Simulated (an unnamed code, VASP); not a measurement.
## Cross-check of CsBr between VASP and the unnamed code

Wanted: the spread between two codes on one cell, functional and k mesh. The cell is taken from a series of runs on this material, whose earlier steps may have relaxed, scaled, displaced or heated it; both programs get it as it stands.

Main program and level: unnamed code; plane waves, with VASP 6.6.1 beside it; B3LYP.

### 1. Set-up

The structure is cubic, space group Pm-3m (No. 221). Conventional cell: a = 4.326 Å, b = 4.326 Å, c = 4.326 Å, α = 90.00°, β = 90.00°, γ = 90.00°. Cs has 8 Br at 3.75 Å nearest. Br has 8 Cs at 3.75 Å nearest. Farther neighbours and most contacts between anions are not listed.

### 2. VASP: single point, B3LYP

With cell and atoms fixed, the geometry can't cause a difference; cores, projectors, grids and the points listed under the comparison can.

Lines of VASP's logs that name or quote its potential files are left out.

The run reads the wave functions of an earlier VASP run, which isn't shown here.

INCAR

```
SYSTEM = CsBr
PREC = Accurate
ENCUT = 400
EDIFF = 1E-06
NELM = 100
ISMEAR = 0
SIGMA = 0.02
LREAL = .FALSE.
ALGO = Normal
LHFCALC = .TRUE.
AEXX = 0.2
GGA = B3
AGGAX = 0.72
AGGAC = 0.81
ALDAC = 0.19
LASPH = .TRUE.
NBANDS = 14
PRECFOCK = Fast
LORBIT = 11
LWAVE = .FALSE.
LCHARG = .FALSE.
KPAR = 8
ISIF = 2
```

POSCAR

```
CsBr
1.0
    4.3256222200      0.0000000000      0.0000000000
    0.0000000000      4.3256222200      0.0000000000
    0.0000000000      0.0000000000      4.3256222200
Cs Br
1 1
Direct
    0.0000000000      0.0000000000      0.0000000000
    0.5000000000      0.5000000000      0.5000000000
```

KPOINTS

```
Automatic mesh
0
Gamma
4 4 4
0 0 0
```

The projector-augmented-wave data sets are Cs_sv and Br (PBE family, release 64).

On the command line:

```
> mpirun -np 8 vasp_std
```

Numbers of over 12 decimals in the logs are rounded to 6 here.

Log:

```text
[banner, memory and clock lines left out]
running    8 mpi-ranks, on    1 nodes
 distrk:  each k-point on    1 cores,    8 groups
 distr:  one band on    1 cores,    1 groups

 POSCAR found type information on POSCAR CsBr
 POSCAR found :  2 types and       2 ions
|                                                                             |
|           W    W    AA    RRRRR   N    N  II  N    N   GGGG   !!!           |
|           W    W   A  A   R    R  NN   N  II  NN   N  G    G  !!!           |
|           W    W  A    A  R    R  N N  N  II  N N  N  G       !!!           |
|           W WW W  AAAAAA  RRRRR   N  N N  II  N  N N  G  GGG   !            |
|           WW  WW  A    A  R   R   N   NN  II  N   NN  G    G                |
|           W    W  A    A  R    R  N    N  II  N    N   GGGG   !!!           |
|                                                                             |
|     For optimal performance we recommend to set                             |
|       NCORE = 2 up to number-of-cores-per-socket                            |
|     NCORE specifies how many cores store one orbital (NPAR=cpu/NCORE).      |
|     This setting can greatly improve the performance of VASP for DFT.       |
|     The default, NCORE=1 might be grossly inefficient on modern             |
|     multi-core architectures or massively parallel machines. Do your        |
|     Unfortunately you need to use the default for GW and RPA                |
|     calculations (for HF NCORE is supported but not extensively tested      |
|     yet).                                                                   |
|                                                                             |

|                                                                             |
|               ----> ADVICE to this user running VASP <----                  |
|                                                                             |
|     You enforced a specific xc type in the INCAR file but a different       |
|     [... a line on the potential file left out ...]
|     I HOPE YOU KNOW WHAT YOU ARE DOING!                                     |
|                                                                             |

 LDA part: xc-table for (Slater(with rela. corr.)+VWN3), standard interpolation
 found WAVECAR, reading the header
 POSCAR, INCAR and KPOINTS ok, starting setup
 FFT: planning ... GRIDC
 FFT: planning ... GRID_SOFT
 FFT: planning ... GRID
 reading WAVECAR
 the WAVECAR file was read successfully
 initial charge from wavefunction
 entering main loop
       N       E                     dE             d eps       ncg     rms          rms(c)
DAV:   1    -0.682840646567E+01   -0.68284E+01   -0.33219E-01   280   0.523E+00    0.950E-01
DAV:   2    -0.682897545899E+01   -0.56899E-03   -0.74412E-03   304   0.617E-01    0.597E-01
DAV:   3    -0.682781948539E+01    0.11560E-02   -0.14122E-03   304   0.241E-01    0.355E-01
DAV:   4    -0.682769441268E+01    0.12507E-03   -0.47235E-04   310   0.134E-01    0.212E-01
DAV:   5    -0.682768250985E+01    0.11903E-04   -0.59637E-05   316   0.527E-02    0.126E-01
DAV:   6    -0.682767679966E+01    0.57102E-05   -0.95798E-06   340   0.247E-02    0.739E-02
DAV:   7    -0.682767566095E+01    0.11387E-05   -0.32714E-06   328   0.157E-02    0.433E-02
DAV:   8    -0.682767605822E+01   -0.39727E-06   -0.10547E-06   224   0.955E-03
   1 F= -.68276761E+01 E0= -.68276761E+01  d E =-.107829E-20
```

From OUTCAR (step 2):

```text
ion  position               nearest neighbor table
   1  0.000  0.000  0.000-
   2  0.500  0.500  0.500-

  LATTYP: Found a simple cubic cell.
 ALAT       =     4.3256222200

 Subroutine GETGRP returns: Found 48 space group operations
 (whereof 48 operations were pure point group operations)

The static configuration has the point symmetry O_h .

 Found     10 irreducible k-points:

   k-points           NKPTS =     10   k-points in BZ     NKDIM =     64   number of bands    NBANDS=     14

   dimension x,y,z NGX =    28 NGY =   28 NGZ =   28
   dimension x,y,z NGXF=    56 NGYF=   56 NGZF=   56

   ENCUT  =  400.0 eV  29.40 Ry    5.42 a.u.   7.05  7.05  7.05*2*pi/ulx,y,z

   NELECT =      16.0000    total number of electrons

 k-points in reciprocal lattice and weights: Automatic mesh
   0.00000000  0.00000000  0.00000000       0.016
   0.25000000  0.00000000  0.00000000       0.094
   0.50000000  0.00000000  0.00000000       0.047
   0.25000000  0.25000000  0.00000000       0.188
   0.50000000  0.25000000  0.00000000       0.188
   0.50000000  0.50000000  0.00000000       0.047
   0.25000000  0.25000000  0.25000000       0.125
   0.50000000  0.25000000  0.25000000       0.188
   0.50000000  0.50000000  0.25000000       0.094
   0.50000000  0.50000000  0.50000000       0.016

  exchange ACFDT corr.  =         0.00000000  see jH, gK, PRB 81, 115126

 average (electrostatic) potential at core
       1 -45.8345       2 -59.8912

 E-fermi :  -1.1403

 k-point     1 :       0.0000    0.0000    0.0000
  band No.  band energies     occupation
    ...
      4      -7.9647      2.00000
      5      -7.9647      2.00000
      6      -1.2720      2.00000
      7      -1.2720      2.00000
      8      -1.2720      2.00000
      9       4.7075      0.00000
     10       5.2137      0.00000
     11       5.2137      0.00000
     12       9.4612      0.00000
     13       9.4612      0.00000
    ...

 k-point     2 :       0.2500    0.0000    0.0000
  band No.  band energies     occupation
    ...
      4      -7.9125      2.00000
      5      -7.9125      2.00000
      6      -2.0086      2.00000
      7      -1.3709      2.00000
      8      -1.3709      2.00000
      9       5.6063      0.00000
     10       6.0059      0.00000
     11       6.4674      0.00000
     12       9.2281      0.00000
     13       9.2281      0.00000
    ...

 k-point     3 :       0.5000    0.0000    0.0000
  band No.  band energies     occupation
    ...
      4      -7.8587      2.00000
      5      -7.8587      2.00000
      6      -2.5904      2.00000
      7      -1.4738      2.00000
      8      -1.4738      2.00000
      9       6.2340      0.00000
     10       7.5464      0.00000
     11       8.0159      0.00000
     12       8.6986      0.00000
     13       9.2261      0.00000
    ...

  Total        0.6232730      0.6232730      0.6232730      0.0000000      0.0000000     -0.0000000
  in kB       12.3379535     12.3379535     12.3379535      0.0000000      0.0000000     -0.0000000
  external PRESSURE =      12.3379535 kB  Pullay stress =       0.0000000 kB

  energy-cutoff  :      400.00
  volume of cell :       80.94
      direct lattice vectors                 reciprocal lattice vectors
     4.325622220  0.000000000  0.000000000     0.231180614  0.000000000  0.000000000
     0.000000000  4.325622220  0.000000000     0.000000000  0.231180614  0.000000000
     0.000000000  0.000000000  4.325622220     0.000000000  0.000000000  0.231180614

 POSITION                                       TOTAL-FORCE (eV/Angst)
 -----------------------------------------------------------------------------------
      0.00000      0.00000      0.00000         0.000000      0.000000      0.000000
      2.16281      2.16281      2.16281         0.000000      0.000000      0.000000
 -----------------------------------------------------------------------------------
    total drift:                               -0.000000     -0.000000     -0.000000

  FREE ENERGIE OF THE ION-ELECTRON SYSTEM (eV)
  ---------------------------------------------------
  free  energy   TOTEN  =        -6.8276760582 eV

  energy  without entropy=       -6.8276760582  energy(sigma->0) =       -6.82767606

 total charge
# of ion       s       p       d       tot
------------------------------------------
    1        2.114   4.711   0.025   6.849
    2        1.616   3.322   0.001   4.939
--------------------------------------------------
tot          3.730   8.033   0.026  11.789

[... 3 further parts left out ...]
```

The run ends at a pressure of 1.23 GPa.

### 3. The unnamed code: single point, B3LYP

The unnamed code runs on its default PAW (the set named soft_2) files.

The same cell, functional (in two slightly different forms), mesh and smearing now go to the unnamed code, which takes its cutoff from its data sets.

input.yaml

```yaml
crystal:
  lattice:
    - [4.32562222, 0.0, 0.0]
    - [0.0, 4.32562222, 0.0]
    - [0.0, 0.0, 4.32562222]
  atoms:
    - { symbol: Cs, position: [0.0, 0.0, 0.0] }
    - { symbol: Br, position: [0.5, 0.5, 0.5] }
kpoints:
  mp_grid: { grid: [4, 4, 4] }
  band_path:
    path: [[0.0, 0.0, 0.0], [0.0, 0.5, 0.0], [0.5, 0.5, 0.0], [0.5, 0.5, 0.5]]
    npoints: 1
hamiltonian:
  xc: b3lyp
scf:
  occupations: { method: gaussian, width: 0.02 }
  n_extra_bands: 5
output:
  eigenvalues: true
  populations: true
```

On the command line:

```
> dft run input.yaml --threads 4 --pin off --max-ram 16384MiB --backend cpu --events-out ev --progress --plain --runs-dir out
```

Log:

```text
scf.n_extra_bands = 5 over 8 filled bands (N_el = 16.0): the run solves 13 bands
Engine: dft, aarch64-unknown-linux-gnu
Pseudopotentials: kind: paw
Pseudopotential: Cs, paw, valence charge 9, recommended cutoff 420 eV (normal), Cs.paw
Pseudopotential: Br, paw, valence charge 7, recommended cutoff 420 eV (normal), Br.paw
Functional definition: B3LYP
  parameter a0 = 0.2
  parameter ax = 0.72
  parameter ac = 0.81
  exchange = (1 - a0 - ax)*slater_x + ax*b88_x + a0*exact_x
  correlation = (1 - ac)*vwn_rpa_c + ac*lyp_c
Crystal: 2 atoms, lattice volume = 80.937 Å³
Basis set: ecut = 420 eV, 1575 PW (Γ), exchange–correlation on 60×60×60 points (8 copies of the dense FFT grid, shifted against one another)
Bands: 13, of which v1, the nominal top of the filled ones, is band 8 counted from 1 (7 counted from 0)
Symmetry: 48 space group operations
Space group: Pm-3m (ITA 221), of the structure as read, at distance tolerance 4.3e-5 Å
k-points: 10 of 64
Non-local potential: Cs, projectors of the file, l = 0: 3, l = 1: 2, l = 2: 2, l = 3: 2
Non-local potential: Br, projectors of the file, l = 0: 2, l = 1: 2, l = 2: 2
PAW form: soft (Blöchl's): semilocal exchange-correlation on the pseudo side does not see the compensation charge
PAW frozen core: Cs, regenerated for the run's functional, and the local potential with it (the file was generated under x = pbe(κ = 0.804, μ = 0.219515), c = pbe(β = 0.066725))
PAW frozen core: Br, regenerated for the run's functional, and the local potential with it (the file was generated under x = pbe(κ = 0.804, μ = 0.219515), c = pbe(β = 0.066725))
PAW one-centre angular grid: Cs, 194 points (default); XC on 64 Gauss nodes
PAW one-centre angular grid: Br, 110 points (default); XC on 64 Gauss nodes
Initial density: superposition of atomic densities (neutral atoms: chi_scale 0, normalization atom), corrected by the library's trained network
Initial wavefunctions: pseudopotential atomic-orbital guess
Functional: x = 0.1 slater + 0.9 b88, c = 0.19 vwn_rpa + 0.81 lyp, warm-up for x = 0.08 slater + 0.72 b88 + 0.2 exact, c = 0.19 vwn_rpa + 0.81 lyp
SCF iter   1: F=—  HF=-8478.956477 eV  |F-HF|=—  |Δ(HF+E_count)|=         —  Δρ=2.67e-3  dr2=5.44e-3  ethr=1.77e-3  ⟨swp⟩=12.4  Hψ=760  notcnv=0
preconditioner: auto → none  [insulator: Δε(μ)=4.511 eV  Ē_g=12.108 eV  σ=0.020 eV  W_gap=1.00  n_scr=18 (ndim 8)  ℏωp=15.4 eV  f_vac=0.000  D(μ)=0.00/eV (n_scr^D=0)]
iter 2 solved again at ethr=1.87e-6 eV; its pass at ethr=3.40e-5 eV (dr2=3.00e-4 eV) is discarded
SCF iter   2: F=-8478.955722 eV  HF=-8478.955836 eV  |F-HF|=1.14e-4  |Δ(HF+E_count)|=   6.41e-4  Δρ=7.32e-4  dr2=2.96e-4  ethr=1.87e-6  ⟨swp⟩=3.4  Hψ=717  notcnv=0  defer=3
SCF 1 stopped early in 2 iterations: F = -8478.955722 eV  dr2 = 2.96e-4
  greatest PAW one-centre occupation: 0.927 electrons in one spin orbital (limit 2), on the Cs atom at site 0 (counted from 0), in its partial waves of l = 0
Initial density: handed on by an earlier stage of this run
Initial wavefunctions: those handed on with the density
Functional: x = 0.08 slater + 0.72 b88 + 0.2 exact, c = 0.19 vwn_rpa + 0.81 lyp
Frozen-core exchange: fock
SCF iter   1: F=—  HF=-8484.558356 eV  |F-HF|=—  |Δ(HF+E_count)|=         —  Δρ=1.65e-3  dr2=1.94e-3  ethr=1.85e-5  ⟨swp⟩=7.1  Hψ=590  notcnv=0
preconditioner: auto → none  [insulator: Δε(μ)=5.970 eV  Ē_g=13.934 eV  σ=0.020 eV  W_gap=1.00  n_scr=18 (ndim 8)  ℏωp=15.4 eV  f_vac=0.000  D(μ)=0.00/eV (n_scr^D=0)]
SCF iter   2: F=—  HF=-8484.557552 eV  |F-HF|=—  |Δ(HF+E_count)|=   8.04e-4  Δρ=7.34e-4  dr2=3.98e-4  ethr=1.10e-5  ⟨swp⟩=3.0  Hψ=295  notcnv=0
SCF iter   3: F=—  HF=-8484.558986 eV  |F-HF|=—  |Δ(HF+E_count)|=   1.43e-3  Δρ=2.82e-4  dr2=1.01e-4  ethr=1.42e-6  ⟨swp⟩=3.5  Hψ=286  notcnv=0  defer=1
SCF iter   4: F=—  HF=-8484.558946 eV  |F-HF|=—  |Δ(HF+E_count)|=   4.00e-5  Δρ=3.08e-5  dr2=2.02e-6  ethr=5.95e-7  ⟨swp⟩=3.0  Hψ=243  notcnv=0  defer=1
SCF iter   5: F=-8484.558959 eV  HF=-8484.558959 eV  |F-HF|=5.14e-7  |Δ(HF+E_count)|=   1.28e-5  Δρ=2.19e-5  dr2=7.89e-7  ethr=2.93e-9  ⟨swp⟩=4.7  Hψ=440  notcnv=0  defer=1
SCF 2 stopped early in 5 iterations: F = -8484.558959 eV  dr2 = 7.89e-7
  greatest PAW one-centre occupation: 0.928 electrons in one spin orbital (limit 2), on the Cs atom at site 0 (counted from 0), in its partial waves of l = 0
hybrid outer 1: dexx = +1.796e-3 eV, tail = 6.48e-6 eV
Frozen-core exchange: fock
SCF iter   1: F=—  HF=-8484.559138 eV  |F-HF|=—  |Δ(HF+E_count)|=         —  Δρ=1.83e-5  dr2=9.03e-8  ethr=2.03e-7  ⟨swp⟩=4.1  Hψ=342  notcnv=0
preconditioner: auto → none  [insulator: Δε(μ)=5.954 eV  Ē_g=13.928 eV  σ=0.020 eV  W_gap=1.00  n_scr=18 (ndim 8)  ℏωp=15.4 eV  f_vac=0.000  D(μ)=0.00/eV (n_scr^D=0)]
SCF iter   2: F=-8484.559138 eV  HF=-8484.559138 eV  |F-HF|=9.51e-9  |Δ(HF+E_count)|=   3.84e-8  Δρ=7.96e-6  dr2=2.43e-8  ethr=5.48e-10  ⟨swp⟩=4.5  Hψ=312  notcnv=0
SCF 3 converged in 2 iterations: F = -8484.559138 eV  dr2 = 2.43e-8
hybrid outer 2: dexx = +8.953e-8 eV, tail = 5.64e-8 eV, Δε = 1.40e-3 eV (about 1.27e-4 eV left of the loop's levels)
NSCF: frozen V_eff on 4 k-points
hybrid SCF converged: 2 outer / 7 inner (+2 warm-up), last move |dexx| = 8.95e-8 eV, tail = 5.64e-8 eV
Stability not checked: this state was not tested for a lower state beside it, because the functional holds exact exchange (a hybrid, or Hartree-Fock), whose exchange loop this test does not read (fock_operator; see scf.lower_state_search)
Free energy (F): -8484.559138 eV
Frozen-core exchange: fock
Harris-Foulkes:  -8484.559138 eV  (|F-HF|=9.51e-9)
Internal energy: -8484.559138 eV  (E = F + TS)
E sigma→0 (E₀):  -8484.559138 eV
Fermi energy:    5.015522 eV
--- Per-component energies (eV) ---
  E_band       = -80.052503
  E_kinetic    = 277.289586
  E_local      = -426.516667  (includes V_loc(G=0)·N_el)
  E_nonlocal   = 101.843668
  E_hartree    = 125.891609
  E_xc         = -359.428004
  E_vxc        = -187.763819  (∫ρ·V_xc dr)
  E_exx        = -28.867361  (= α·E_x^exact, valence–valence)
  E_paw        = -7392.420769  (= ΣΔE_a)
  E_vpaw       = -38.954434  (= ΣTr[D̂ρ^β])
  E_aug_tail   = -0.000002  (compensation charges beyond the density's cutoff)
  E_ewald      = -782.117182
  E_core_change = -0.234016  (= ΣΔE_core)
  E_smearing   = -0.000000  (= −TS)
  E_closure    = -0.000000  (closes the sum)
  Σ components = -8484.559138   (vs F -8484.559138, Δ=0.00e0)
--- Band table (eV; the first three rows and the last of 10) ---
  k-point 0: bands = [... 4 lower, -4.6621, 2.0369, 2.0369, 2.0369, 7.9923, 8.5224, 8.5224, 12.7728, ... 1 higher]
  k-point 1: bands = [... 4 lower, -4.6101, 1.2993, 1.9399, 1.9399, 8.9114, 9.2946, 9.7647, 12.5189, ... 1 higher]
  k-point 2: bands = [... 4 lower, -4.5564, 0.7168, 1.8390, 1.8390, 9.5433, 10.8449, 11.3119, 11.8417, ... 1 higher]
  k-point 9: bands = [... 4 lower, -5.0533, 0.8703, 0.8703, 0.8703, 11.9412, 11.9412, 11.9412, 12.7335, ... 1 higher]
--- Löwdin populations: 2 sites ---
  site symbol       q [e]
     0     Cs      8.2385
     1     Br      7.6958
  spilling = 0.004106 (of n_electrons = 16.000000)
```

Wall time 10 s (4 threads of Arm Neoverse V2, shared host); peak memory 1.3 GiB.

Reading the cycles: dr2 is the Hartree energy of the density residual (eV), the measure of convergence; HF is the Harris–Foulkes estimate of the energy, which meets the free energy F at convergence.

### 4. Comparison

Known differences besides the potentials themselves: exact exchange at q = 0 is treated differently, which shows on coarse meshes; VASP keeps PBE cores, the unnamed code makes them for the functional; the cutoff is 420 eV in the unnamed code and 400 eV in VASP; VASP's log shows a relativistic correction to its local exchange, the unnamed code's none; VASP takes a coarser grid for exact exchange (PRECFOCK = Fast). Total energies have different zeros and are not compared.

Compared:

| quantity | unnamed code | VASP | difference |
| --- | --- | --- | --- |
| gap on the k mesh (eV) | 5.954 | 5.976 | -0.022 |

A gap on the mesh is an upper bound, since the band edges may lie between its points.

### 5. Outcome

| Quantity | Value |
| --- | --- |
| difference in gap on the k mesh (single point, B3LYP) | -0.022 eV |

What this shows: The difference in gap on the k mesh is -0.022 eV (single point, B3LYP), within the 0.08 eV picked in this series as the mark of a large difference. How closely two codes agree says nothing of how well the functional describes the real material.

[Lines on the potential files, build, host, timing and source positions are cut from VASP's logs without a mark.]

[Logs are printed without paths, hosts, clocks, repeated set-up lines and the standing remarks that a program may print on its own settings, such as how far it seeks lower states.]

[Hosts, paths, dates, database ids (printed as entryN), source tags and the programs' standing remarks are cut or masked in the printed files.]

[VASP runs that did not converge can be left out without a line of their own.]
